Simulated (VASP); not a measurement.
# Mo5F in VASP: single point with PBEsol

Aim: the single point of Mo5F with PBEsol.

Program: VASP 6.6.1. These are calculated values, not measurements. Logs are shortened: lines on timing, memory, paths and dates and some standing lists are left out, and cuts for length are marked.

**1. The cell of the first run**

The cell holds a slab with vacuum, 6 atoms: a = 3.129 Å, b = 3.129 Å, c = 25.259 Å, α = 90.00°, β = 90.00°, γ = 90.00°.

**2. Single point, PBEsol**

The input, INCAR:

```
SYSTEM = Mo5F
PREC     = Accurate       ! precision mode
ENCUT    = 520            ! plane-wave cutoff, eV
EDIFF    = 1E-6           ! SCF threshold, eV
ISMEAR   = 0              ! smearing method
SIGMA    = 0.1            ! smearing width, eV
LREAL    = .FALSE.        ! projectors in reciprocal space
LASPH    = .TRUE.         ! aspherical terms in the spheres
NELM     = 80             ! most SCF steps
ALGO     = Normal         ! electronic algorithm
ISIF     = 2              ! what is computed and relaxed
LWAVE    = .FALSE.        ! write WAVECAR
LCHARG   = .TRUE.         ! write CHGCAR
LDIPOL   = .TRUE.       
IDIPOL   = 3            
DIPOL    = 0.5 0.5 0.489
GGA      = PS             ! functional
LELF     = .TRUE.         ! ELF
LVHAR    = .TRUE.       
LVACPOTAV= .TRUE.       
NBANDS   = 48             ! bands
```

The input, KPOINTS:

```
Automatic mesh
0
G
  9 9 1
  0 0 0
```

The input, POSCAR:

```
Mo5F
1.0
    3.1293068543      0.0000000000      0.0000000000
    0.0000000000      3.1293068543      0.0000000000
    0.0000000000      0.0000000000     25.2586137086
Mo F
5 1
Direct
    0.5000000000      0.5000000000      0.3365188643
    0.0000000000      0.0000000000      0.3984642049
    0.5000000000      0.5000000000      0.4588414459
    0.0000000000      0.0000000000      0.5231835014
    0.5000000000      0.5000000000      0.5777627011
    0.7500000000      0.7500000000      0.6404067467
```

Potentials or basis: VASP PAW PBE potentials, release 64 (Mo_sv, F).

The run is started by

```console
> cat potpaw_PBE.64/Mo_sv/POTCAR potpaw_PBE.64/F/POTCAR > POTCAR
> mpirun -np 1 vasp_std > vasp.out
```

OUTCAR:

```text
SYSTEM = Mo5F
   PREC = Accurate
   ENCUT = 520
   EDIFF = 1E-6
   ISMEAR = 0
   LREAL = .FALSE.
   LASPH = .TRUE.
   NELM = 80
   ISIF = 2
   GGA = PS

 ion  position               nearest neighbor table
   1  0.500  0.500  0.337-   2 2.71   2 2.71   2 2.71   2 2.71   3 3.09
   2  0.000  0.000  0.398-   3 2.69   3 2.69   3 2.69   3 2.69   1 2.71   1 2.71   1 2.71   1 2.71
                             4 3.15
   3  0.500  0.500  0.459-   2 2.69   2 2.69   2 2.69   2 2.69   4 2.75   4 2.75   4 2.75   4 2.75
                             5 3.00   1 3.09
   4  0.000  0.000  0.523-   5 2.61   5 2.61   5 2.61   5 2.61   3 2.75   3 2.75   3 2.75   3 2.75
                             2 3.15
   5  0.500  0.500  0.578-   6 1.93   4 2.61   4 2.61   4 2.61   4 2.61   3 3.00
   6  0.750  0.750  0.640-   5 1.93

  LATTYP: Found a simple tetragonal cell.
 ALAT       =     3.1293068543
 C/A-ratio  =     8.0716321168

  Lattice vectors:

 A1 = (   3.1293068543,   0.0000000000,   0.0000000000)
 A2 = (   0.0000000000,   3.1293068543,   0.0000000000)
 A3 = (   0.0000000000,   0.0000000000,  25.2586137086)

Analysis of symmetry for initial positions (statically):
=====================================================================
 Subroutine PRICEL returns:
 Original cell was already a primitive cell.

 Routine SETGRP: Setting up the symmetry group for a
 simple tetragonal supercell.

 Subroutine GETGRP returns: Found  2 space group operations
 (whereof  2 operations were pure point group operations)
 out of a pool of 16 trial point group operations.

The static configuration has the point symmetry C_1h.

Analysis of symmetry for dynamics (positions and initial velocities):
=====================================================================
 Subroutine PRICEL returns:
 Original cell was already a primitive cell.

 Routine SETGRP: Setting up the symmetry group for a
 simple tetragonal supercell.

 Subroutine GETGRP returns: Found  2 space group operations
 (whereof  2 operations were pure point group operations)
 out of a pool of 16 trial point group operations.

The dynamic configuration has the point symmetry C_1h.

 Subroutine INISYM returns: Found  2 space group operations
 (whereof  2 operations are pure point group operations),
 and found     1 'primitive' translations

----------------------------------------------------------------------------------------

                                     Primitive cell

  volume of cell :     247.3465

  direct lattice vectors                    reciprocal lattice vectors
     3.129306854  0.000000000  0.000000000     0.319559585  0.000000000  0.000000000
     0.000000000  3.129306854  0.000000000     0.000000000  0.319559585  0.000000000
     0.000000000  0.000000000 25.258613709     0.000000000  0.000000000  0.039590455

  length of vectors
     3.129306854  3.129306854 25.258613709     0.319559585  0.319559585  0.039590455

  position of ions in fractional coordinates (direct lattice)
     0.500000000  0.500000000  0.336518864
     0.000000000  0.000000000  0.398464205
     0.500000000  0.500000000  0.458841446
     0.000000000  0.000000000  0.523183501
     0.500000000  0.500000000  0.577762701
     0.750000000  0.750000000  0.640406747

  ion indices of the primitive-cell ions
   primitive index   ion index
                 1           1
                 2           2
                 3           3
                 4           4
                 5           5
                 6           6

----------------------------------------------------------------------------------------

 KPOINTS: Automatic mesh

Automatic generation of k-mesh.
 Grid dimensions read from file:
 generate k-points for:    9    9    1

 Generating k-lattice:

  Cartesian coordinates                     Fractional coordinates (reciprocal lattice)
     0.035506621  0.000000000  0.000000000     0.111111111  0.000000000  0.000000000
     0.000000000  0.035506621  0.000000000     0.000000000  0.111111111  0.000000000
     0.000000000  0.000000000  0.039590455     0.000000000  0.000000000  1.000000000

  Length of vectors
     0.035506621  0.035506621  0.039590455

  Shift w.r.t. Gamma in fractional coordinates (k-lattice)
     0.000000000  0.000000000  0.000000000

 Subroutine IBZKPT returns following result:
 ===========================================

 Found     25 irreducible k-points:

 Following reciprocal coordinates:
            Coordinates               Weight
  0.000000  0.000000  0.000000      1.000000
  0.111111  0.000000  0.000000      4.000000
  0.222222  0.000000  0.000000      4.000000
  0.333333  0.000000  0.000000      4.000000
  0.444444  0.000000  0.000000      4.000000
  0.111111  0.111111  0.000000      2.000000
[... 16 lines left out ...]
 -0.333333  0.444444  0.000000      4.000000
  0.444444  0.444444  0.000000      2.000000
   k-points           NKPTS =     25   k-points in BZ     NKDIM =     25   number of bands    NBANDS=     48
   number of dos      NEDOS =    301   number of ions     NIONS =      6
   total plane-waves  NPLWV = 110592
   dimension x,y,z NGX =    24 NGY =   24 NGZ =  192
   dimension x,y,z NGXF=    48 NGYF=   48 NGZF=  384
   ions per type =               5   1
   NGX,Y,Z   is equivalent  to a cutoff of  12.75, 12.75, 12.64 a.u.
   NGXF,Y,Z  is equivalent  to a cutoff of  25.50, 25.50, 25.27 a.u.
 SYSTEM =  Mo5F
   PREC   = accura    normal or accurate (medium, high low for compatibility)
   ISTART =      0    job   : 0-new  1-cont  2-samecut
   ICHARG =      2    charge: 1-file 2-atom 10-const
   ISPIN  =      1    spin polarized calculation?
   LNONCOLLINEAR =      F non collinear calculations
   LSORBIT =      F    spin-orbit coupling
   LASPH  =      T    aspherical Exc in radial PAW
   ENCUT  =  520.0 eV  38.22 Ry    6.18 a.u.   5.82  5.82 46.96*2*pi/ulx,y,z
   NELM   =     80;   NELMIN=  2; NELMDL= -5     # of ELM steps
   EDIFF  = 0.1E-05   stopping-criterion for ELM
   LREAL  =      F    real-space projection
   EDIFFG = 0.1E-04   stopping-criterion for IOM
   NSW    =      0    number of steps for IOM
   IBRION =     -1    ionic relax: 0-MD 1-quasi-New 2-CG
   NFREE  =      0    steps in history (QN), initial steepest desc. (CG)
   ISIF   =      2    stress and relaxation
   ISYM   =      2    0-nonsym 1-usesym 2-fastsym
   POTIM  = 0.5000    time-step for ionic-motion
   TEBEG  =    0.0;   TEEND  =   0.0 temperature during run
   PSTRESS=    0.0 pullay stress
   NELECT =      77.0000    total number of electrons
   NUPDOWN=      -1.0000    fix difference up-down
   EMIN   =  10.00;   EMAX   =-10.00  energy-range for DOS
   EFERMI =   0.00;   METHOD = LEGACY
   ISMEAR =     0;   SIGMA  =   0.10  broadening in eV -4-tet -1-fermi 0-gaus
   EFERMI_NEDOS =   21; number of points for ismear=-14 and -15
   IALGO  =     38    algorithm
   IMIX   =      4    mixing-type and parameters
     AMIX     =   0.40;   BMIX     =  1.00
     AMIX_MAG =   1.60;   BMIX_MAG =  1.00
  volume/ion in A,a.u.               =      41.22       278.20
  Fermi-wavevector in a.u.,A,eV,Ry     =   1.109523  2.096695 16.749346  1.231042
  Thomas-Fermi vector in A             =   2.246064
   LORBIT       =      0    0 simple, 1 ext, 2 COOP (PROOUT), +10 PAW based schemes
   GGA     = PS    functional components
   LHFCALC =     F    Hartree Fock is set to
   AEXX    =    0.0000 exact exchange contribution
   IVDW    =     0    specifies the selected vdW correction
   LEPSILON=     F    determine dielectric tensor
   LRPA    =     F    only Hartree local field effects (RPA)
 non-spin polarized calculation
 Gauss-broadening in eV      SIGMA  =   0.10
  energy-cutoff  :      520.00
  volume of cell :      247.35
 maximum number of plane-waves:      6710
   NGX = 11   NGY = 11   NGZ = 93

 dipolmoment           0.000000      0.000000     -0.021154 electrons x Angstroem

 number of electron      76.9999994 magnetization

 dipolmoment           0.000000      0.000000      0.122879 electrons x Angstroem

 Free energy of the ion-electron system (eV)
  ---------------------------------------------------
  ext. energy  EPLUGINS =         0.00000000
  ---------------------------------------------------
  free energy    TOTEN  =       -60.07922454 eV

  energy without entropy =      -60.04786950  energy(sigma->0) =      -60.06354702

 E-fermi :   0.5948     XC(G=0):  -5.3815

 val. band max:        0.5537908297   @ k =   0.1111   0.1111   0.0000
 cond. band min:       0.6133116747   @ k =   0.3333   0.0000   0.0000
 fundamental gap:      0.0595208451
 Fermi energy:         0.5948439214

 k-point     1 :       0.0000    0.0000    0.0000
  band No.  band energies     occupation
      1     -60.6864      2.00000
      2     -60.5251      2.00000
      3     -60.2894      2.00000
      4     -60.0941      2.00000
      5     -60.0547      2.00000
      6     -35.1148      2.00000
[... 40 lines left out ...]
     47       2.5773      0.00000
     48       3.2675      0.00000

 k-point     2 :       0.1111    0.0000    0.0000
  band No.  band energies     occupation
      1     -60.6753      2.00000
      2     -60.5144      2.00000
      3     -60.2852      2.00000
      4     -60.0985      2.00000
      5     -60.0638      2.00000
      6     -35.1467      2.00000
[... 40 lines left out ...]
     47       2.6422      0.00000
     48       2.9605      0.00000

 k-point     3 :       0.2222    0.0000    0.0000
  band No.  band energies     occupation
      1     -60.6464      2.00000
      2     -60.4848      2.00000
      3     -60.2737      2.00000
      4     -60.1113      2.00000
      5     -60.0892      2.00000
      6     -35.2334      2.00000
[... 1060 lines left out ...]
     47       3.1324      0.00000
     48       3.3120      0.00000

 k-point    24 :       0.4444    0.4444    0.0000
  band No.  band energies     occupation
      1     -60.5641      2.00000
      2     -60.3836      2.00000
      3     -60.2238      2.00000
      4     -60.1391      2.00000
      5     -60.1221      2.00000
      6     -35.3611      2.00000
[... 40 lines left out ...]
     47       3.1018      0.00000
     48       3.1751      0.00000

 [... further k-points ...]

------------------------ aborting loop because EDIFF is reached ----------------------------------------

  FORCE on cell =-STRESS in cart. coord.  units (eV):
  Direction    XX          YY          ZZ          XY          YZ          ZX
  --------------------------------------------------------------------------------------
  -------------------------------------------------------------------------------------
  Total       -4.2972547     -4.2972547     -0.1073399      0.9083270     -0.0452788     -0.0452798
  in kB      -27.8352976    -27.8352976     -0.6952900      5.8836523     -0.2932919     -0.2932978
  external PRESSURE =     -18.7886284 kB  Pullay stress =       0.0000000 kB

 VOLUME and BASIS-vectors are now :
 -----------------------------------------------------------------------------
  energy-cutoff  :      520.00
  volume of cell :      247.35
      direct lattice vectors                 reciprocal lattice vectors
     3.129306854  0.000000000  0.000000000     0.319559585  0.000000000  0.000000000
     0.000000000  3.129306854  0.000000000     0.000000000  0.319559585  0.000000000
     0.000000000  0.000000000 25.258613709     0.000000000  0.000000000  0.039590455

 POSITION                                       TOTAL-FORCE (eV/Angst)
 -----------------------------------------------------------------------------------
      1.56465      1.56465      8.50000         0.017038      0.017038      1.332759
      0.00000      0.00000     10.06465        -0.046977     -0.046977     -1.195923
      1.56465      1.56465     11.58970         0.003754      0.003754     -0.203392
      0.00000      0.00000     13.21489        -0.155731     -0.155731     -1.382322
      1.56465      1.56465     14.59348         0.408008      0.408008      1.354159
      2.34698      2.34698     16.17579        -0.226092     -0.226092      0.094718
 -----------------------------------------------------------------------------------
    total drift:                                0.000028      0.000028     -0.001282

  FREE ENERGIE OF THE ION-ELECTRON SYSTEM (eV)
  ---------------------------------------------------
  free  energy   TOTEN  =       -60.0792245402 eV

  energy  without entropy=      -60.0478694990  energy(sigma->0) =      -60.06354702

 vacuum level on the upper side and lower side of the slab         7.042         4.771
```

Run time: 10 min. Hardware: 1 thread of Oxide Virtual Turin-like, shared host; peak memory 0.42 GiB.

What came out:

| Item | Value |
| --- | --- |
| Free energy | -60.0792 eV |
| Largest force | 1.472 eV/Å |
| Band gap on the k mesh | zero (an odd number of electrons rules out a gap without spin polarisation) |

Forces in eV/Å, atoms in the order of the input:
```
Mo   0.017  0.017  1.333
Mo  -0.047 -0.047 -1.196
Mo   0.004  0.004 -0.203
Mo  -0.156 -0.156 -1.382
Mo   0.408  0.408  1.354
F   -0.226 -0.226  0.095
```

Caveat: the PAW data sets were made with another functional, which shifts forces and pressure a little.

The gap in the log of VASP goes by the Fermi energy; the results here count the filled bands.